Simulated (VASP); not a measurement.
# MgSc (Pm-3m) in VASP: further runs

Runs on MgSc. Level: PBEsol. Tasks: single point.

Everything below comes from runs of VASP 6.6.1. Logs are shortened: lines on timing, memory, paths and dates and some standing lists are left out, and cuts for length are marked.

## (1) The cell of the first run

Symmetry: Pm-3m, No. 221, cubic system. Conventional cell: a = 3.483 Å, b = 3.483 Å, c = 3.483 Å, α = 90.00°, β = 90.00°, γ = 90.00°. Mg (site symmetry m-3m) has 8 Sc at 3.02 Å as nearest neighbours. Around Sc (site symmetry m-3m) lie 8 Mg at 3.02 Å.

The cell comes from a database or a generator and needn't be the stable form of this composition.

## (2) Single point, PBEsol (cell relaxed at 4 GPa)

INCAR

```
ALGO = Normal
EDIFF = 1E-6
ENCUT = 520
GGA = PS
ISIF = 2
ISMEAR = -1
LASPH = T
LCHARG = T
LELF = T
LREAL = F
LVHAR = T
LWAVE = F
NBANDS = 14
NELM = 60
PREC = Accurate
SIGMA = 0.05
```

KPOINTS

```
k-points
0
Gamma
  14 14 14
```

POSCAR

```
MgSc
1.0
    3.4827633675      0.0000000000      0.0000000000
    0.0000000000      3.4827633675      0.0000000000
    0.0000000000      0.0000000000      3.4827633675
Mg Sc
1 1
Direct
    0.0000000000      0.0000000000      0.0000000000
    0.5000000000      0.5000000000      0.5000000000
```

Potentials or basis: VASP PAW PBE potentials, release 64 (Mg, Sc_sv).

On the command line:

```
$ cat potpaw_PBE.64/Mg/POTCAR potpaw_PBE.64/Sc_sv/POTCAR > POTCAR
$ mpirun -np 1 vasp_std > vasp.out
```

OUTCAR:

```text
EDIFF = 1E-6
   ENCUT = 520
   GGA = PS
   ISIF = 2
   ISMEAR = -1
   LASPH = T
   LREAL = F
   NELM = 60
   PREC = Accurate

 ion  position               nearest neighbor table
   1  0.000  0.000  0.000-   2 3.02   2 3.02   2 3.02   2 3.02   2 3.02   2 3.02   2 3.02   2 3.02

   2  0.500  0.500  0.500-   1 3.02   1 3.02   1 3.02   1 3.02   1 3.02   1 3.02   1 3.02   1 3.02

  LATTYP: Found a simple cubic cell.
 ALAT       =     3.4827633675

  Lattice vectors:

 A1 = (   3.4827633675,   0.0000000000,   0.0000000000)
 A2 = (   0.0000000000,   3.4827633675,   0.0000000000)
 A3 = (   0.0000000000,   0.0000000000,   3.4827633675)

Analysis of symmetry for initial positions (statically):
=====================================================================
 Subroutine PRICEL returns:
 Original cell was already a primitive cell.

 Routine SETGRP: Setting up the symmetry group for a
 simple cubic supercell.

 Subroutine GETGRP returns: Found 48 space group operations
 (whereof 48 operations were pure point group operations)
 out of a pool of 48 trial point group operations.

The static configuration has the point symmetry O_h .

Analysis of symmetry for dynamics (positions and initial velocities):
=====================================================================
 Subroutine PRICEL returns:
 Original cell was already a primitive cell.

 Routine SETGRP: Setting up the symmetry group for a
 simple cubic supercell.

 Subroutine GETGRP returns: Found 48 space group operations
 (whereof 48 operations were pure point group operations)
 out of a pool of 48 trial point group operations.

The dynamic configuration has the point symmetry O_h .

 Subroutine INISYM returns: Found 48 space group operations
 (whereof 48 operations are pure point group operations),
 and found     1 'primitive' translations

----------------------------------------------------------------------------------------

                                     Primitive cell

  volume of cell :      42.2447

  direct lattice vectors                    reciprocal lattice vectors
     3.482763368  0.000000000  0.000000000     0.287128322  0.000000000  0.000000000
     0.000000000  3.482763368  0.000000000     0.000000000  0.287128322  0.000000000
     0.000000000  0.000000000  3.482763368     0.000000000  0.000000000  0.287128322

  length of vectors
     3.482763368  3.482763368  3.482763368     0.287128322  0.287128322  0.287128322

  position of ions in fractional coordinates (direct lattice)
     0.000000000  0.000000000  0.000000000
     0.500000000  0.500000000  0.500000000

  ion indices of the primitive-cell ions
   primitive index   ion index
                 1           1
                 2           2

----------------------------------------------------------------------------------------

 KPOINTS: k-points

Automatic generation of k-mesh.
 Grid dimensions read from file:
 generate k-points for:   14   14   14

 Generating k-lattice:

  Cartesian coordinates                     Fractional coordinates (reciprocal lattice)
     0.020509166  0.000000000  0.000000000     0.071428571  0.000000000  0.000000000
     0.000000000  0.020509166  0.000000000     0.000000000  0.071428571  0.000000000
     0.000000000  0.000000000  0.020509166     0.000000000  0.000000000  0.071428571

  Length of vectors
     0.020509166  0.020509166  0.020509166

  Shift w.r.t. Gamma in fractional coordinates (k-lattice)
     0.000000000  0.000000000  0.000000000

 Subroutine IBZKPT returns following result:
 ===========================================

 Found    120 irreducible k-points:

 Following reciprocal coordinates:
            Coordinates               Weight
  0.000000  0.000000  0.000000      1.000000
  0.071429  0.000000  0.000000      6.000000
  0.142857  0.000000  0.000000      6.000000
  0.214286  0.000000  0.000000      6.000000
  0.285714  0.000000  0.000000      6.000000
  0.357143  0.000000  0.000000      6.000000
[... 16 lines left out ...]
  0.285714  0.214286  0.000000     24.000000
  0.357143  0.214286  0.000000     24.000000
 [... further k-points ...]
   k-points           NKPTS =    120   k-points in BZ     NKDIM =    120   number of bands    NBANDS=     14
   number of dos      NEDOS =    301   number of ions     NIONS =      2
   total plane-waves  NPLWV =  21952
   dimension x,y,z NGX =    28 NGY =   28 NGZ =   28
   dimension x,y,z NGXF=    56 NGYF=   56 NGZF=   56
   ions per type =               1   1
   NGX,Y,Z   is equivalent  to a cutoff of  13.37, 13.37, 13.37 a.u.
   NGXF,Y,Z  is equivalent  to a cutoff of  26.73, 26.73, 26.73 a.u.
 SYSTEM =  unknown system
   PREC   = accura    normal or accurate (medium, high low for compatibility)
   ISTART =      0    job   : 0-new  1-cont  2-samecut
   ICHARG =      2    charge: 1-file 2-atom 10-const
   ISPIN  =      1    spin polarized calculation?
   LNONCOLLINEAR =      F non collinear calculations
   LSORBIT =      F    spin-orbit coupling
   LASPH  =      T    aspherical Exc in radial PAW
   ENCUT  =  520.0 eV  38.22 Ry    6.18 a.u.   6.48  6.48  6.48*2*pi/ulx,y,z
   NELM   =     60;   NELMIN=  2; NELMDL= -5     # of ELM steps
   EDIFF  = 0.1E-05   stopping-criterion for ELM
   LREAL  =      F    real-space projection
   EDIFFG = 0.1E-04   stopping-criterion for IOM
   NSW    =      0    number of steps for IOM
   IBRION =     -1    ionic relax: 0-MD 1-quasi-New 2-CG
   NFREE  =      0    steps in history (QN), initial steepest desc. (CG)
   ISIF   =      2    stress and relaxation
   ISYM   =      2    0-nonsym 1-usesym 2-fastsym
   POTIM  = 0.5000    time-step for ionic-motion
   TEBEG  =    0.0;   TEEND  =   0.0 temperature during run
   PSTRESS=    0.0 pullay stress
   NELECT =      13.0000    total number of electrons
   NUPDOWN=      -1.0000    fix difference up-down
   EMIN   =  10.00;   EMAX   =-10.00  energy-range for DOS
   EFERMI =   0.00;   METHOD = LEGACY
   ISMEAR =    -1;   SIGMA  =   0.05  broadening in eV -4-tet -1-fermi 0-gaus
   EFERMI_NEDOS =   21; number of points for ismear=-14 and -15
   IALGO  =     38    algorithm
   IMIX   =      4    mixing-type and parameters
     AMIX     =   0.40;   BMIX     =  1.00
     AMIX_MAG =   1.60;   BMIX_MAG =  1.00
  volume/ion in A,a.u.               =      21.12       142.54
  Fermi-wavevector in a.u.,A,eV,Ry     =   1.105262  2.088643 16.620938  1.221605
  Thomas-Fermi vector in A             =   2.241747
   LORBIT       =      0    0 simple, 1 ext, 2 COOP (PROOUT), +10 PAW based schemes
   GGA     = PS    functional components
   LHFCALC =     F    Hartree Fock is set to
   AEXX    =    0.0000 exact exchange contribution
   IVDW    =     0    specifies the selected vdW correction
   LEPSILON=     F    determine dielectric tensor
   LRPA    =     F    only Hartree local field effects (RPA)
 non-spin polarized calculation
  energy-cutoff  :      520.00
  volume of cell :       42.24
 maximum number of plane-waves:      1165
 NGX is ok and might be reduce to    28
   NGX = 13   NGY = 13   NGZ = 13

 number of electron      13.0000000 magnetization

 Free energy of the ion-electron system (eV)
  ---------------------------------------------------
  ext. energy  EPLUGINS =         0.00000000
  ---------------------------------------------------
  free energy    TOTEN  =        -8.36562276 eV

  energy without entropy =       -8.34552969  energy(sigma->0) =       -8.35557623

 E-fermi :   3.5564     XC(G=0):  -9.7474

 val. band max:        3.5464014931   @ k =   0.5000   0.5000   0.1429
 cond. band min:       3.5660964116   @ k =   0.2143   0.1429   0.0000
 fundamental gap:      0.0196949185
 Fermi energy:         3.5564138962

 k-point     1 :       0.0000    0.0000    0.0000
  band No.  band energies     occupation
      1     -45.7414      2.00000
      2     -24.4167      2.00000
      3     -24.4167      2.00000
      4     -24.4167      2.00000
      5      -2.6555      2.00000
      6       3.3805      1.94235
      7       3.3805      1.94235
      8       6.2483      0.00000
      9       6.2483      0.00000
     10       6.2483      0.00000
     11       9.2425      0.00000
     12       9.2425      0.00000
     13       9.2425      0.00000
     14      12.6026      0.00000

 k-point     2 :       0.0714    0.0000    0.0000
  band No.  band energies     occupation
      1     -45.7410      2.00000
      2     -24.4229      2.00000
      3     -24.4163      2.00000
      4     -24.4163      2.00000
      5      -2.5851      2.00000
      6       3.3640      1.95829
      7       3.4096      1.89917
      8       6.1531      0.00000
      9       6.1531      0.00000
     10       6.2558      0.00000
     11       8.8889      0.00000
     12       9.3878      0.00000
     13       9.3878      0.00000
     14      12.5075      0.00000

 k-point     3 :       0.1429    0.0000    0.0000
  band No.  band energies     occupation
      1     -45.7396      2.00000
      2     -24.4400      2.00000
      3     -24.4148      2.00000
      4     -24.4148      2.00000
      5      -2.3759      2.00000
      6       3.2830      1.99161
      7       3.4934      1.55782
      8       5.9194      0.00000
      9       5.9194      0.00000
     10       6.2770      0.00000
     11       8.1952      0.00000
     12       9.7729      0.00000
     13       9.7729      0.00000
     14      12.2389      0.00000
[... 324 lines left out ...]
 k-point    23 :       0.2857    0.2143    0.0000
  band No.  band energies     occupation
      1     -45.7321      2.00000
      2     -24.4866      2.00000
      3     -24.4569      2.00000
      4     -24.4063      2.00000
      5      -1.0016      2.00000
      6       2.9301      1.99999
      7       3.5663      0.90192
      8       4.8073      0.00000
      9       5.4585      0.00000
     10       5.8431      0.00000
     11       7.5970      0.00000
     12       8.9580      0.00000
     13      11.8009      0.00000
     14      11.8831      0.00000

 k-point    24 :       0.3571    0.2143    0.0000
  band No.  band energies     occupation
      1     -45.7302      2.00000
      2     -24.5105      2.00000
      3     -24.4544      2.00000
      4     -24.4042      2.00000
      5      -0.4607      2.00000
      6       2.3101      2.00000
      7       3.7996      0.01533
      8       4.6800      0.00000
      9       5.2755      0.00000
     10       5.8746      0.00000
     11       7.3469      0.00000
     12       9.3577      0.00000
     13      11.3541      0.00000
     14      12.5322      0.00000

 [... further k-points ...]
[... 5 lines left out ...]
  --------------------------------------------------------------------------------------
  -------------------------------------------------------------------------------------
  Total        1.0747676      1.0747676      1.0747676      0.0000000      0.0000000     -0.0000000
  in kB       40.7617914     40.7617914     40.7617914      0.0000000      0.0000000     -0.0000000
  external PRESSURE =      40.7617914 kB  Pullay stress =       0.0000000 kB

 VOLUME and BASIS-vectors are now :
 -----------------------------------------------------------------------------
  energy-cutoff  :      520.00
  volume of cell :       42.24
      direct lattice vectors                 reciprocal lattice vectors
     3.482763368  0.000000000  0.000000000     0.287128322  0.000000000  0.000000000
     0.000000000  3.482763368  0.000000000     0.000000000  0.287128322  0.000000000
     0.000000000  0.000000000  3.482763368     0.000000000  0.000000000  0.287128322

 POSITION                                       TOTAL-FORCE (eV/Angst)
 -----------------------------------------------------------------------------------
      0.00000      0.00000      0.00000         0.000000      0.000000      0.000000
      1.74138      1.74138      1.74138         0.000000      0.000000      0.000000
 -----------------------------------------------------------------------------------
    total drift:                                0.000000      0.000000      0.000000

  FREE ENERGIE OF THE ION-ELECTRON SYSTEM (eV)
  ---------------------------------------------------
  free  energy   TOTEN  =        -8.3656227571 eV

  energy  without entropy=       -8.3455296930  energy(sigma->0) =       -8.35557623
```

It took 25 s on 1 thread of Intel Xeon 6975P-C (Granite Rapids), shared host; peak memory 0.21 GiB.

Results:

| Quantity | Value |
| --- | --- |
| Free energy | -8.3656 eV |
| Pressure | 4.1 GPa |
| Band gap on the k mesh | none (metal or under the smearing width) |

Levels at points of the mesh, in eV from the Fermi level:
| k point | band 3 | band 4 | band 5 | band 6 | band 7 | band 8 | band 9 | band 10 | band 11 | band 12 |
| --- | --- | --- | --- | --- | --- | --- | --- | --- | --- | --- |
| (0.00, 0.00, 0.00) | -27.97 | -27.97 | -6.21 | -0.18 | -0.18 | 2.69 | 2.69 | 2.69 | 5.69 | 5.69 |
| (0.50, 0.00, 0.00) | -27.96 | -27.96 | -3.17 | -3.11 | 0.52 | 1.43 | 1.43 | 2.85 | 3.71 | 7.07 |
| (0.50, 0.50, 0.00) | -28.08 | -27.95 | -2.27 | -0.40 | -0.22 | -0.22 | 1.76 | 1.76 | 3.48 | 4.86 |
| (0.50, 0.50, 0.50) | -28.07 | -28.07 | -1.06 | -1.06 | -1.06 | 3.26 | 3.26 | 3.26 | 3.53 | 3.53 |

Caveat: the PAW data sets were made with another functional, which shifts forces and pressure a little.

## (3) Single point, PBEsol (cell relaxed at 2 GPa)

INCAR

```
ALGO = Normal
EDIFF = 1E-7
ENCUT = 520
GGA = PS
ISIF = 2
ISMEAR = -1
LASPH = True
LCHARG = False
LREAL = False
LWAVE = False
NBANDS = 14
NELM = 60
PREC = Accurate
SIGMA = 0.05
```

KPOINTS is that of step 2.

POSCAR

```
MgSc
1.0
    3.5207454682      0.0000000000      0.0000000000
    0.0000000000      3.5207454682      0.0000000000
    0.0000000000      0.0000000000      3.5207454682
Mg Sc
1 1
Direct
    0.0000000000      0.0000000000      0.0000000000
    0.5000000000      0.5000000000      0.5000000000
```

Potentials or basis: VASP PAW PBE potentials, release 64 (Mg, Sc_sv).

On the command line:

```
$ cat potpaw_PBE.64/Mg/POTCAR potpaw_PBE.64/Sc_sv/POTCAR > POTCAR
$ mpirun -np 1 vasp_std > vasp.out
```

Wall time 25 s (1 thread of Intel Xeon 6975P-C (Granite Rapids), shared host); peak memory 0.21 GiB.

It converged, with:

```yaml
Free_energy: -8.3925 eV
Pressure: 2.0 GPa
Band_gap_on_the_k_mesh: none (metal or under the smearing width)
```

Levels at points of the mesh, in eV from the Fermi level:
| k point | band 5 | band 6 | band 7 | band 8 | band 9 | band 10 |
| --- | --- | --- | --- | --- | --- | --- |
| (0.00, 0.00, 0.00) | -6.12 | -0.15 | -0.15 | 2.59 | 2.59 | 2.59 |
| (0.50, 0.00, 0.00) | -3.13 | -3.10 | 0.51 | 1.38 | 1.38 | 2.73 |
| (0.50, 0.50, 0.00) | -2.23 | -0.40 | -0.25 | -0.25 | 1.70 | 1.70 |
| (0.50, 0.50, 0.50) | -1.02 | -1.02 | -1.02 | 3.15 | 3.15 | 3.15 |

Caveat: the PAW data sets were made with another functional, which shifts forces and pressure a little.
